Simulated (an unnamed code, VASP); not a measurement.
# Cross-check of HfSeS between VASP and the unnamed code, part 2 of 2

Aim: how closely do two programs agree when they are given the same cell, functional and k mesh? Of the first pair: The structure shown is the start of the unnamed-code relaxation below; VASP solves that cell, so the two are compared at the walk's first step.

VASP 6.6.1 and the unnamed code.

So far: The structure; the unnamed code: relaxation, PBE; VASP: single point, PBE, start cell, pair 1.

### Step 3. VASP: single point, PBE, start cell, pair 1 (continued)

Level of this step: PBE; plane waves and PAW (Hf_pv, Se, S) (VASP).

Numbers of over 12 decimals in the logs are rounded to 6 here.

Parts of OUTCAR (step 3):

```text
ion  position               nearest neighbor table
   1  0.000  0.000  0.315-   3 2.57   3 2.57   3 2.57   2 2.70   2 2.70   2 2.70
   2  1.000  0.667  0.369-   1 2.70   1 2.70   1 2.70
   3  0.000  0.333  0.269-   1 2.57   1 2.57   1 2.57

  LATTYP: Found a hexagonal cell.
 ALAT       =     3.7500239577
 C/A-ratio  =     7.9451695071

 Subroutine GETGRP returns: Found  6 space group operations
 (whereof  6 operations were pure point group operations)

The static configuration has the point symmetry C_3v.

 Found     19 irreducible k-points:

   k-points           NKPTS =     19   k-points in BZ     NKDIM =     19   number of bands    NBANDS=     17

   dimension x,y,z NGX =    24 NGY =   42 NGZ =  196
   dimension x,y,z NGXF=    48 NGYF=   84 NGZF=  392

   ENCUT  =  400.0 eV  29.40 Ry    5.42 a.u.   6.12 10.59 48.59*2*pi/ulx,y,z

   NELECT =      22.0000    total number of electrons

 k-points in reciprocal lattice and weights: Automatic mesh
   0.00000000  0.00000000  0.00000000       0.007
   0.08333333  0.00000000  0.00000000       0.042
   0.16666667  0.00000000  0.00000000       0.042
   0.25000000  0.00000000  0.00000000       0.042
   0.33333333  0.00000000  0.00000000       0.014
   0.41666667  0.00000000  0.00000000       0.042
   0.50000000  0.00000000  0.00000000       0.021
   0.00000000  0.08333333  0.00000000       0.042
   0.08333333  0.08333333  0.00000000       0.083
[...]
0.08333333  0.25000000  0.00000000       0.083
   0.00000000  0.33333333  0.00000000       0.042

 dipolmoment           0.000000      0.000000      0.002199 electrons x Angstroem

 average (electrostatic) potential at core
       1 -47.1025       2 -61.3227       3 -94.9316

 E-fermi :  -3.6598

 k-point     1 :       0.0000    0.0000    0.0000
  band No.  band energies     occupation
    ...
      7      -6.8874      2.00000
      8      -6.8874      2.00000
      9      -5.1561      2.00000
     10      -4.1122      1.99976
     11      -4.1122      1.99976
     12      -2.4477      0.00000
     13      -2.4477      0.00000
     14      -1.8057      0.00000
     15       0.4823      0.00000
     16       1.1111      0.00000
    ...

 k-point     2 :       0.0833    0.0000    0.0000
  band No.  band energies     occupation
    ...
      7      -7.2731      2.00000
      8      -6.8093      2.00000
      9      -5.3587      2.00000
     10      -4.8003      2.00000
     11      -4.6905      2.00000
     12      -2.2345      0.00000
     13      -2.1345      0.00000
     14      -1.2903      0.00000
     15       0.3326      0.00000
     16       0.8005      0.00000
    ...

 k-point     3 :       0.1667    0.0000    0.0000
  band No.  band energies     occupation
    ...
      7      -7.5264      2.00000
      8      -6.9017      2.00000
      9      -6.4700      2.00000
     10      -5.5982      2.00000
     11      -4.8748      2.00000
     12      -2.1915      0.00000
     13      -1.7745      0.00000
     14      -0.6251      0.00000
     15       0.3672      0.00000
     16       0.8306      0.00000
    ...

  Total       -1.0140634     -1.0140634     -0.3898831      0.0000000      0.0000000      0.0000000
  in kB       -4.4775431     -4.4775430     -1.7215081      0.0000000      0.0000000      0.0000000
  external PRESSURE =      -3.5588647 kB  Pullay stress =       0.0000000 kB

  energy-cutoff  :      400.00
  volume of cell :      362.86
      direct lattice vectors                 reciprocal lattice vectors
     3.750024000  0.000000000  0.000000000     0.266664960  0.461877266  0.000000000
    -5.625036000  3.247616000  0.000000000     0.000000000  0.307918178  0.000000000
     0.000000000  0.000000000 29.794576000     0.000000000  0.000000000  0.033563156

 POSITION                                       TOTAL-FORCE (eV/Angst)
 -----------------------------------------------------------------------------------
      0.00000      0.00000      9.38165         0.000000      0.000000     -0.049275
     -0.00000      2.16508     10.99729        -0.000000      0.000000     -0.099181
     -1.87501      1.08254      8.00000         0.000000      0.000000      0.148455
 -----------------------------------------------------------------------------------
    total drift:                               -0.000001     -0.000053     -0.000538

  FREE ENERGIE OF THE ION-ELECTRON SYSTEM (eV)
  ---------------------------------------------------
  free  energy   TOTEN  =       -21.9369401375 eV

  energy  without entropy=      -21.9369363903  energy(sigma->0) =      -21.93693826

 vacuum level on the upper side and lower side of the slab         1.807         1.775

 total charge
# of ion       s       p       d       tot
------------------------------------------
    1        0.304   6.467   1.386   8.157
    2        1.461   2.403   0.027   3.891
    3        1.338   2.422   0.000   3.760
--------------------------------------------------
tot          3.103  11.291   1.413  15.808

[... 3 further parts left out ...]
```

### Step 4. Differences

Known differences besides the potentials themselves: the unnamed code cuts the interaction across the vacuum, VASP repeats the sheet with a dipole correction (LDIPOL); the data sets hold 48 valence electrons in the unnamed code (on its default PAW (the set named soft_2) files) and 22 in VASP; the cutoff is 420 eV in the unnamed code and 400 eV in VASP. Total energies have different zeros and are not compared.

Forces (eV/Å; atoms numbered as in POSCAR):

```
atom       unnamed x, y, z          VASP x, y, z
 Hf1  0.000, 0.000, -0.041  0.000, 0.000, -0.049
 Se2  0.000, 0.000, -0.052  0.000, 0.000, -0.099
  S3   0.000, 0.000, 0.093   0.000, 0.000, 0.148
```

The forces differ by 25 meV/Å r.m.s., which is 39.9 % of the r.m.s. force of 0.062 eV/Å (both taken over all components). Where the cell holds vacuum, a pressure given here is an average over it and none of the material.

### Step 5. The unnamed code: relaxation, PBE

This run makes the geometry at which the two programs are then compared.

The structure compared here is the end of the unnamed-code relaxation.

This is the run of step 2 again, met here at its other cell.

### Step 6. VASP: single point, PBE, relaxed cell, pair 2

The same cell, functional, mesh and smearing now go to VASP, with its own data sets.

INCAR

```
SYSTEM = HfSeS
PREC = Accurate
ENCUT = 400
EDIFF = 1E-06
NELM = 120
ISMEAR = -1
SIGMA = 0.05
LREAL = .FALSE.
ALGO = Normal
GGA = PE
NBANDS = 17
LASPH = .TRUE.
LORBIT = 11
LWAVE = .FALSE.
LCHARG = .FALSE.
ISIF = 2
LDIPOL = .TRUE.
IDIPOL = 3
DIPOL = 0.5 0.5 0.317
LVHAR = .TRUE.
GGA_COMPAT = .FALSE.
EFERMI = MIDGAP
NELMDL = -8
```

POSCAR

```
HfSeS
1.0
    3.7113221297      0.0000000029      0.0000000000
   -5.5669831971      3.2140992417      0.0000000000
    0.0000000000      0.0000000000     29.7945759563
Hf Se S
1 1 1
Direct
    0.0000000000      0.0000000000      0.3148446795
    0.0000000000      0.6666666667      0.3694699376
    0.0000000000      0.3333333333      0.2681721623
```

KPOINTS

```
Automatic mesh
0
Gamma
12 12 1
0 0 0
```

The projector-augmented-wave data sets are Hf_pv, Se and S (PBE family, release 64).

Started as:

```sh
$ mpirun -np 1 vasp_std
```

Log:

```text
[... set-up lines as in an earlier step ...]
 entering main loop
       N       E                     dE             d eps       ncg     rms          rms(c)
DAV:   1     0.101339429418E+03    0.10134E+03   -0.82467E+03   806   0.744E+02
DAV:   2    -0.104079862813E+02   -0.11175E+03   -0.10922E+03   860   0.155E+02
DAV:   3    -0.234164905288E+02   -0.13009E+02   -0.12962E+02   917   0.538E+01
DAV:   4    -0.236272259902E+02   -0.21074E+00   -0.21020E+00   931   0.844E+00
[...]
DAV:  25    -0.219474971084E+02   -0.22774E-05   -0.29190E-08   694   0.600E-04    0.941E-04
DAV:  26    -0.219474994886E+02   -0.23802E-05   -0.50712E-08   662   0.541E-04    0.609E-04
DAV:  27    -0.219475004263E+02   -0.93766E-06   -0.13127E-08   721   0.323E-04
   1 F= -.21947500E+02 E0= -.21947495E+02  d E =-.100700E-04
```

Parts of OUTCAR (step 6):

```text
  Total       -0.2166228     -0.2166228     -0.1797711      0.0000000     -0.0000000      0.0000000
  in kB       -0.9765391     -0.9765391     -0.8104109      0.0000000     -0.0000000      0.0000000
  external PRESSURE =      -0.9211630 kB  Pullay stress =       0.0000000 kB

 POSITION                                       TOTAL-FORCE (eV/Angst)
 -----------------------------------------------------------------------------------
      0.00000      0.00000      9.38066         0.000000      0.000000     -0.008687
     -3.71132      2.14273     11.00820         0.000000      0.000000     -0.047308
     -1.85566      1.07137      7.99008        -0.000000      0.000000      0.055995
 -----------------------------------------------------------------------------------
    total drift:                               -0.000000     -0.000001     -0.000575

  FREE ENERGIE OF THE ION-ELECTRON SYSTEM (eV)
  ---------------------------------------------------
  free  energy   TOTEN  =       -21.9475004263 eV

  energy  without entropy=      -21.9474903563  energy(sigma->0) =      -21.94749539

[... 1 part as in an earlier step ...]

[... 2 further parts left out ...]
[key lines of the parts left out:]
E-fermi :  -3.5951
```

### Step 7. Side by side

What differs besides the data sets and the points named for the pairs above, as far as they apply: the data sets hold 48 valence electrons in the unnamed code (on its default PAW (the set named soft_2) files) and 22 in VASP. Total energies have different zeros and are not compared.

The two programs side by side:

| quantity | unnamed code | VASP | difference |
| --- | --- | --- | --- |
| gap on the k mesh (eV) | 0.838 | 0.847 | -0.009 |

Forces (eV/Å; atoms numbered as in POSCAR):

```csv
atom,"unnamed code x, y, z","VASP x, y, z"
Hf1,"0.000, 0.000, 0.000","0.000, 0.000, -0.009"
Se2,"0.000, 0.000, 0.000","0.000, 0.000, -0.047"
S3,"0.000, 0.000, 0.000","0.000, 0.000, 0.056"
```

The forces differ by 25 meV/Å r.m.s., where the r.m.s. force is 0.000 eV/Å in the unnamed code and 0.025 eV/Å in VASP: the atoms lie near their places of rest in the unnamed code, so a percentage would say little (all taken over all components). A gap on the mesh is an upper bound, since the band edges may lie between its points; neither run holds spin-orbit coupling, which can move the band edges of a compound of Hf. Where the cell holds vacuum, a pressure given here is an average over it and none of the material.

### Step 8. Outcome

```
r.m.s. force difference (single point, PBE, start cell, pair 1)   : 25 meV/Å
r.m.s. force difference (single point, PBE, relaxed cell, pair 2) : 25 meV/Å
```

**Reading.** The r.m.s. force difference is 25 meV/Å (single point, PBE, relaxed cell, pair 2), beyond the 12 meV/Å picked in this series as the mark of a large difference. The data sets hold unlike numbers of valence electrons (48 in the unnamed code and 22 in VASP), so part of the differences may come from the potentials. What causes the difference of the single point, PBE, start cell, pair 1 pair stays open here. What causes the difference of the single point, PBE, relaxed cell, pair 2 pair stays open here. How closely two codes agree says nothing of how well the functional describes the real material.

[Lines on the potential files, build, host, timing and source positions are cut from VASP's logs without a mark.]

[Logs are printed without paths, hosts, clocks, repeated set-up lines and the standing remarks that a program may print on its own settings, such as how far it seeks lower states.]

[Hosts, paths, dates, database ids (printed as entryN), source tags and the programs' standing remarks are cut or masked in the printed files.]

[VASP runs that did not converge can be left out without a line of their own.]
